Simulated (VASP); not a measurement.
# A slab model of a few sheets of TiNF

Wanted: how a few sheets of TiNF relaxes, and what it costs to take an electron out.

Calculated with VASP 6.6.1; PBEsol, no spin polarisation; plane waves and PAW (F, Ti, N).

### Step 1. The starting structure

The cell holds 12 atoms: 4 F, 4 Ti and 4 N. Cell: a = 3.062 Å, b = 3.964 Å, c = 27.206 Å, α = 90.0°, β = 90.0°, γ = 90.0°. It derives from TiNF. a few sheets cut from a layered arrangement of the crystal. Vacuum lies along c.

Structure file:

```
F Ti N
1.0
     3.06200    0.00000    0.00000
     0.00000    3.96439    0.00000
     0.00000    0.00000   27.20570
F Ti N
4 4 4
Direct
  0.50000 0.50000 0.72432
  0.00000 0.00000 0.56499
  0.50000 0.50000 0.43501
  0.00000 0.00000 0.27568
  0.00000 0.50000 0.67477
  0.50000 0.00000 0.61454
  0.00000 0.50000 0.38546
  0.50000 0.00000 0.32523
  0.00000 0.00000 0.66221
  0.50000 0.50000 0.62710
  0.00000 0.00000 0.37290
  0.50000 0.50000 0.33779
```

### Step 2. Surface relaxation

All atoms relax at the fixed cell.

File INCAR:

```
SYSTEM = TiNF
PREC = Normal
ENCUT = 400
EDIFF = 1E-05
NELM = 120
ISMEAR = 0
SIGMA = 0.05
LREAL = .FALSE.
ALGO = Fast
GGA = PS
NBANDS = 44
LORBIT = 11
LWAVE = .FALSE.
LCHARG = .FALSE.
KPAR = 4
IBRION = 2
NSW = 40
ISIF = 2
EDIFFG = -0.03
POTIM = 0.4
MAXMIX = 40
IDIPOL = 3
LDIPOL = .TRUE.
DIPOL = 0.5 0.5 0.5
```

File POSCAR:

```
TiNF
1.0
    3.0620040000      0.0000000000      0.0000000000
    0.0000000000      3.9643870000      0.0000000000
    0.0000000000      0.0000000000     27.2056991612
F Ti N
4 4 4
Direct
    0.5000000000      0.5000000000      0.7243224680
    0.0000000000      0.0000000000      0.5649855170
    0.5000000000      0.5000000000      0.4350144830
    0.0000000000      0.0000000000      0.2756775320
    0.0000000000      0.5000000000      0.6747669030
    0.5000000000      0.0000000000      0.6145410820
    0.0000000000      0.5000000000      0.3854589180
    0.5000000000      0.0000000000      0.3252330970
    0.0000000000      0.0000000000      0.6622103580
    0.5000000000      0.5000000000      0.6270976270
    0.0000000000      0.0000000000      0.3729023730
    0.5000000000      0.5000000000      0.3377896420
```

File KPOINTS:

```
Automatic mesh
0
Gamma
8 6 1
0 0 0
```

The projector-augmented-wave data sets are F, Ti and N (PBE family, release 64).

Launch:

```sh
$ mpirun -np 4 vasp_std
```

Output:

```text
[banner, memory and clock lines left out]
running    4 mpi-ranks, on    1 nodes
 distrk:  each k-point on    1 cores,    4 groups
 distr:  one band on    1 cores,    1 groups

 POSCAR found type information on POSCAR F TiN
 POSCAR found :  3 types and      12 ions
|                                                                             |
|               ----> ADVICE to this user running VASP <----                  |
|                                                                             |
|     You enforced a specific xc type in the INCAR file but a different       |
|     [... a line on the potential file left out ...]
|     I HOPE YOU KNOW WHAT YOU ARE DOING!                                     |
|                                                                             |

 LDA part: xc-table for (Slater+PW92), standard interpolation
 POSCAR, INCAR and KPOINTS ok, starting setup
 FFT: planning ... GRIDC
 FFT: planning ... GRID_SOFT
 FFT: planning ... GRID
 WAVECAR not read
 entering main loop
       N       E                     dE             d eps       ncg     rms          rms(c)
DAV:   1     0.735443567486E+03    0.73544E+03   -0.22092E+04  1760   0.101E+03
DAV:   2     0.717870423943E+02   -0.66366E+03   -0.63483E+03  2260   0.285E+02
DAV:   3    -0.123047736712E+03   -0.19483E+03   -0.19068E+03  2352   0.174E+02
DAV:   4    -0.132351519285E+03   -0.93038E+01   -0.92758E+01  2236   0.482E+01
DAV:   5    -0.132623831528E+03   -0.27231E+00   -0.27222E+00  2256   0.787E+00    0.557E+01
RMM:   6    -0.103403427063E+03    0.29220E+02   -0.17020E+02  1900   0.547E+01    0.126E+01
RMM:   7    -0.102445575639E+03    0.95785E+00   -0.29184E+01  1764   0.350E+01    0.199E+01
RMM:   8    -0.102057360548E+03    0.38822E+00   -0.54893E+00  1855   0.902E+00    0.105E+01
RMM:   9    -0.101842373685E+03    0.21499E+00   -0.18502E+00  1782   0.588E+00    0.842E+00
RMM:  10    -0.101726062214E+03    0.11631E+00   -0.10267E+00  1900   0.496E+00    0.195E+00
RMM:  11    -0.101666431189E+03    0.59631E-01   -0.41732E-01  1772   0.311E+00    0.153E+00
RMM:  12    -0.101672797577E+03   -0.63664E-02   -0.86797E-02  1912   0.133E+00    0.715E-01
RMM:  13    -0.101668131937E+03    0.46656E-02   -0.26195E-02  1807   0.668E-01    0.562E-01
RMM:  14    -0.101670833271E+03   -0.27013E-02   -0.17752E-02  1902   0.503E-01    0.426E-01
RMM:  15    -0.101668891358E+03    0.19419E-02   -0.23807E-03  1783   0.274E-01    0.299E-01
RMM:  16    -0.101668027129E+03    0.86423E-03   -0.78371E-03  1830   0.366E-01    0.903E-02
RMM:  17    -0.101668384045E+03   -0.35692E-03   -0.11079E-03  1824   0.166E-01    0.493E-02
RMM:  18    -0.101668817888E+03   -0.43384E-03   -0.55080E-04  1769   0.107E-01    0.971E-02
RMM:  19    -0.101668817615E+03    0.27252E-06   -0.80258E-05  1588   0.494E-02
   1 F= -.10166882E+03 E0= -.10166882E+03  d E =-.101669E+03
 curvature:   0.00 expect dE= 0.000E+00 dE for cont linesearch  0.000E+00
 trial: gam= 0.00000 g(F)=  0.245E-01 g(S)=  0.000E+00 ort = 0.000E+00 (trialstep = 0.100E+01)
 search vector abs. value=  0.245E-01
 bond charge predicted
       N       E                     dE             d eps       ncg     rms          rms(c)
DAV:   1    -0.101670600910E+03   -0.17830E-02   -0.64707E+00  1812   0.137E+01    0.383E-01
RMM:   2    -0.101687478560E+03   -0.16878E-01   -0.17038E-01  1774   0.221E+00    0.654E-01
RMM:   3    -0.101685094151E+03    0.23844E-02   -0.43195E-02  1766   0.121E+00    0.240E-01
RMM:   4    -0.101683727856E+03    0.13663E-02   -0.73959E-03  1771   0.587E-01    0.144E-01
RMM:   5    -0.101683790655E+03   -0.62799E-04   -0.23159E-03  1832   0.215E-01    0.122E-01
RMM:   6    -0.101683802777E+03   -0.12122E-04   -0.62208E-04  1842   0.120E-01    0.302E-02
RMM:   7    -0.101683843550E+03   -0.40773E-04   -0.28766E-04  1713   0.632E-02    0.376E-02
RMM:   8    -0.101683859836E+03   -0.16286E-04   -0.42405E-05  1465   0.345E-02    0.142E-02
RMM:   9    -0.101683889278E+03   -0.29441E-04   -0.15022E-05  1116   0.198E-02    0.112E-02
RMM:  10    -0.101683903200E+03   -0.13922E-04   -0.48717E-06  1074   0.109E-02    0.858E-03
RMM:  11    -0.101683913403E+03   -0.10203E-04   -0.24169E-06  1027   0.694E-03    0.928E-03
RMM:  12    -0.101683924093E+03   -0.10690E-04   -0.53569E-06  1059   0.118E-02    0.422E-03
RMM:  13    -0.101683933009E+03   -0.89165E-05   -0.35674E-06  1041   0.868E-03
   2 F= -.10168393E+03 E0= -.10168393E+03  d E =-.151154E-01
[...]
3 F= -.10168487E+03 E0= -.10168487E+03  d E =-.160514E-01
[...]
4 F= -.10169479E+03 E0= -.10169479E+03  d E =-.992115E-02
[...]
5 F= -.10170044E+03 E0= -.10170044E+03  d E =-.155755E-01
[...]
6 F= -.10170238E+03 E0= -.10170238E+03  d E =-.193905E-02
[...]
7 F= -.10170248E+03 E0= -.10170248E+03  d E =-.203116E-02
[...]
8 F= -.10170248E+03 E0= -.10170248E+03  d E =-.612407E-05
 trial-energy change:   -0.000006  1 .order   -0.000020   -0.000305    0.000265
 step:   0.7829(harm=  0.7829)  dis= 0.00096  next Energy=  -101.702557 (dE=-0.815E-04)
 bond charge predicted
       N       E                     dE             d eps       ncg     rms          rms(c)
DAV:   1    -0.101702555160E+03   -0.76435E-04   -0.10760E-02  1760   0.561E-01    0.381E-02
RMM:   2    -0.101702550959E+03    0.42009E-05   -0.29539E-04  1756   0.991E-02    0.922E-03
RMM:   3    -0.101702557922E+03   -0.69631E-05   -0.70175E-05  1542   0.391E-02
   9 F= -.10170256E+03 E0= -.10170256E+03  d E =-.822162E-04
 curvature:  -0.40 expect dE=-0.179E-04 dE for cont linesearch -0.186E-06
 trial: gam= 0.17067 g(F)=  0.444E-04 g(S)=  0.000E+00 ort = 0.995E-05 (trialstep = 0.133E+01)
 search vector abs. value=  0.541E-04
 reached required accuracy - stopping structural energy minimisation
```

The job ended after 80 s (4 MPI ranks of Intel Xeon 6975P-C (Granite Rapids), shared host; peak memory 1.3 GiB).

Lines that name or quote the potential files are left out of all logs, and their timing lines are given in words.

Parts of OUTCAR (step 2):

```text
ion  position               nearest neighbor table
   1  0.500  0.500  0.724-   5 2.04   5 2.04
   2  0.000  0.000  0.565-   6 2.04   6 2.04
   3  0.500  0.500  0.435-   7 2.04   7 2.04
   4  0.000  0.000  0.276-   8 2.04   8 2.04
   5  0.000  0.500  0.675-  10 2.01  10 2.01   9 2.01   9 2.01   1 2.04   1 2.04   6 2.99   6 2.99
                             6 2.99   6 2.99
   6  0.500  0.000  0.615-   9 2.01   9 2.01  10 2.01  10 2.01   2 2.04   2 2.04   5 2.99   5 2.99
                             5 2.99   5 2.99
   7  0.000  0.500  0.385-  12 2.01  12 2.01  11 2.01  11 2.01   3 2.04   3 2.04   8 2.99   8 2.99
                             8 2.99   8 2.99
   8  0.500  0.000  0.325-  11 2.01  11 2.01  12 2.01  12 2.01   4 2.04   4 2.04   7 2.99   7 2.99
                             7 2.99   7 2.99
   9  0.000  0.000  0.662-   6 2.01   6 2.01   5 2.01   5 2.01
  10  0.500  0.500  0.627-   5 2.01   5 2.01   6 2.01   6 2.01
  11  0.000  0.000  0.373-   8 2.01   8 2.01   7 2.01   7 2.01
  12  0.500  0.500  0.338-   7 2.01   7 2.01   8 2.01   8 2.01

  LATTYP: Found a simple orthorhombic cell.
 ALAT       =     3.0620040000
 B/A-ratio  =     1.2947034034
 C/A-ratio  =     8.8849326001

 Subroutine GETGRP returns: Found  8 space group operations
 (whereof  4 operations were pure point group operations)

The static configuration has the point symmetry C_2v.
 The point group associated with its full space group is D_2h.

 Found     20 irreducible k-points:

   k-points           NKPTS =     20   k-points in BZ     NKDIM =     20   number of bands    NBANDS=     44

   dimension x,y,z NGX =    16 NGY =   20 NGZ =  140
   dimension x,y,z NGXF=    32 NGYF=   40 NGZF=  280

   ENCUT  =  400.0 eV  29.40 Ry    5.42 a.u.   4.99  6.46 44.37*2*pi/ulx,y,z

   NELECT =      64.0000    total number of electrons

 k-points in reciprocal lattice and weights: Automatic mesh
   0.00000000  0.00000000  0.00000000       0.021
   0.12500000  0.00000000  0.00000000       0.042
   0.25000000  0.00000000  0.00000000       0.042
   0.37500000  0.00000000  0.00000000       0.042
   0.50000000  0.00000000  0.00000000       0.021
   0.00000000  0.16666667  0.00000000       0.042
   0.12500000  0.16666667  0.00000000       0.083
   0.25000000  0.16666667  0.00000000       0.083
   0.37500000  0.16666667  0.00000000       0.083
[...]
0.37500000  0.50000000  0.00000000       0.042
   0.50000000  0.50000000  0.00000000       0.021

 dipolmoment           0.000000      0.000000     -0.000000 electrons x Angstroem

 average (electrostatic) potential at core
       1 -82.5791       2 -82.5816       3 -82.5816       4 -82.5791       5 -33.2863
       6 -33.2872       7 -33.2872       8 -33.2863       9 -70.9250      10 -70.9251
      11 -70.9251      12 -70.9250

 E-fermi :  -2.7504

 k-point     1 :       0.0000    0.0000    0.0000
  band No.  band energies     occupation
    ...
     28      -5.4288      2.00000
     29      -4.1750      2.00000
     30      -4.1748      2.00000
     31      -2.9819      2.00000
     32      -2.9810      2.00000
     33      -2.4418      0.00000
     34      -2.4418      0.00000
     35      -1.6180      0.00000
     36      -1.6173      0.00000
     37      -1.4810      0.00000
    ...

 k-point     2 :       0.1250    0.0000    0.0000
  band No.  band energies     occupation
    ...
     28      -4.8942      2.00000
     29      -4.5656      2.00000
     30      -4.5613      2.00000
     31      -3.5440      2.00000
     32      -3.5436      2.00000
     33      -2.0715      0.00000
     34      -2.0710      0.00000
     35      -1.3567      0.00000
     36      -1.3552      0.00000
     37      -1.3490      0.00000
    ...

 k-point     3 :       0.2500    0.0000    0.0000
  band No.  band energies     occupation
    ...
     28      -5.1521      2.00000
     29      -4.3681      2.00000
     30      -4.3673      2.00000
     31      -4.3243      2.00000
     32      -4.3146      2.00000
     33      -1.7339      0.00000
     34      -1.7334      0.00000
     35      -1.2608      0.00000
     36      -1.2587      0.00000
     37      -1.1177      0.00000
    ...

  Total       -9.4326091     -8.1006396     -6.6356191      0.0000000      0.0000000      0.0000000
  in kB      -45.7615505    -39.2996068    -32.1921765      0.0000000      0.0000000      0.0000000
  external PRESSURE =     -39.0844446 kB  Pullay stress =       0.0000000 kB

  energy-cutoff  :      400.00
  volume of cell :      330.25
      direct lattice vectors                 reciprocal lattice vectors
     3.062004000  0.000000000  0.000000000     0.326583505  0.000000000  0.000000000
     0.000000000  3.964387000  0.000000000     0.000000000  0.252245807  0.000000000
     0.000000000  0.000000000 27.205699161     0.000000000  0.000000000  0.036757004

 POSITION                                       TOTAL-FORCE (eV/Angst)
 -----------------------------------------------------------------------------------
      1.53100      1.98219     19.65717         0.000000      0.000000      0.002551
      0.00000      0.00000     15.41683         0.000000      0.000000     -0.018297
      1.53100      1.98219     11.78887         0.000000      0.000000      0.018297
      0.00000      0.00000      7.54853         0.000000      0.000000     -0.002551
      0.00000      1.98219     18.34067         0.000000      0.000000      0.005403
      1.53100      0.00000     16.73329         0.000000      0.000000     -0.003650
      0.00000      1.98219     10.47241         0.000000      0.000000      0.003650
      1.53100      0.00000      8.86503         0.000000      0.000000     -0.005403
      0.00000      0.00000     18.03860         0.000000      0.000000     -0.005837
      1.53100      1.98219     17.03560         0.000000      0.000000     -0.012559
      0.00000      0.00000     10.17010         0.000000      0.000000      0.012559
      1.53100      1.98219      9.16709         0.000000      0.000000      0.005837
 -----------------------------------------------------------------------------------
    total drift:                                0.000000      0.000000     -0.000000

  FREE ENERGIE OF THE ION-ELECTRON SYSTEM (eV)
  ---------------------------------------------------
  free  energy   TOTEN  =      -101.7025579223 eV

  energy  without entropy=     -101.7025579223  energy(sigma->0) =     -101.70255792

 reached required accuracy - stopping structural energy minimisation

 vacuum level on the upper side and lower side of the slab         3.575         3.575

 total charge
# of ion       s       p       d       tot
------------------------------------------
    1        1.776   4.346   0.000   6.122
    2        1.776   4.346   0.000   6.122
    3        1.776   4.346   0.000   6.122
    4        1.776   4.346   0.000   6.122
    5        0.525   0.986   2.676   4.187
    6        0.525   0.986   2.676   4.186
    7        0.525   0.986   2.676   4.186
    8        0.525   0.986   2.676   4.187
    9        1.287   2.402   0.000   3.688
   10        1.287   2.402   0.000   3.688
   11        1.287   2.402   0.000   3.688
   12        1.287   2.402   0.000   3.688
--------------------------------------------------
tot         14.348  30.934  10.703  55.985

[... 3 further parts left out ...]
```

This run has no spin polarisation, although Ti can carry a moment. The gap is read on the k-mesh alone, so it is an upper bound where the band edges lie off the mesh. LASPH is off, so gradient terms of the non-spherical density inside the spheres are left out; for open d or f shells this can shift gaps and moments. The PAW data sets were made with PBE, which is usual practice but a small mismatch for other functionals. The data set Ti keeps the semicore shell frozen, which is cheaper and a little less accurate. The run keeps the 8 symmetry operations of its start, so it cannot find a distortion of lower symmetry.

The steps of the relaxation:

```tsv
step	energy less that of the first step (eV)	largest force (eV/Å)
1	0.0000	0.3846
2	-0.0151	0.1712
3	-0.0161	0.2642
4	-0.0260	0.1409
5	-0.0316	0.1303
6	-0.0336	0.0334
7	-0.0337	0.0315
8	-0.0337	0.0414
9	-0.0337	0.0183
```

The atoms that moved most (Å):

```tsv
atom	dx	dy	dz	length
F4	0.000	0.000	0.049	0.049
F1	0.000	0.000	-0.049	0.049
F2	0.000	0.000	0.046	0.046
F3	0.000	0.000	-0.046	0.046
N10	0.000	0.000	-0.025	0.025
N11	0.000	0.000	0.025	0.025
N12	0.000	0.000	-0.023	0.023
N9	0.000	0.000	0.023	0.023
```

The relaxed structure:

```cif
data_structure
_symmetry_space_group_name_H-M 'P 1'
_symmetry_Int_Tables_number 1
_cell_length_a 3.0620
_cell_length_b 3.9644
_cell_length_c 27.2057
_cell_angle_alpha 90.000
_cell_angle_beta 90.000
_cell_angle_gamma 90.000
_cell_volume 330.25
loop_
_atom_site_label
_atom_site_type_symbol
_atom_site_fract_x
_atom_site_fract_y
_atom_site_fract_z
_atom_site_occupancy
F1 F 0.50000 0.50000 0.72254 1
F2 F 0.00000 0.00000 0.56668 1
F3 F 0.50000 0.50000 0.43332 1
F4 F 0.00000 0.00000 0.27746 1
Ti5 Ti 0.00000 0.50000 0.67415 1
Ti6 Ti 0.50000 0.00000 0.61507 1
Ti7 Ti 0.00000 0.50000 0.38493 1
Ti8 Ti 0.50000 0.00000 0.32585 1
N9 N 0.00000 0.00000 0.66305 1
N10 N 0.50000 0.50000 0.62618 1
N11 N 0.00000 0.00000 0.37382 1
N12 N 0.50000 0.50000 0.33695 1
```

Numbers from this step:

* electronic cycles: 78
* electrons: 64
* free energy (TOTEN): -101.7026 eV
* Fermi energy: -2.750 eV
* metallic: no
* dipole moment: 0, 0, 0 e·Å
* gap on the k-mesh: 0.5392 eV
* least direct gap on the k-mesh: 0.5392 eV

The run ended after 9 ionic steps, 0.034 eV below its first step, once the forces on the free atoms met EDIFFG = -0.03.

(Part 1 of 2 ends here.)

[Lines on the potential files, build, host, timing and source positions are cut from VASP's logs without a mark.]

[Logs are printed without paths, hosts, clocks, repeated set-up lines and the standing remarks that a program may print on its own settings, such as how far it seeks lower states.]

[Hosts, paths, dates, database ids (printed as entryN), source tags and the programs' standing remarks are cut or masked in the printed files.]

[Runs that stopped without an error message from VASP are left out.]

[In band tables of VASP the shares of atoms and orbitals are scaled to a sum of 1 inside the atoms' spheres.]
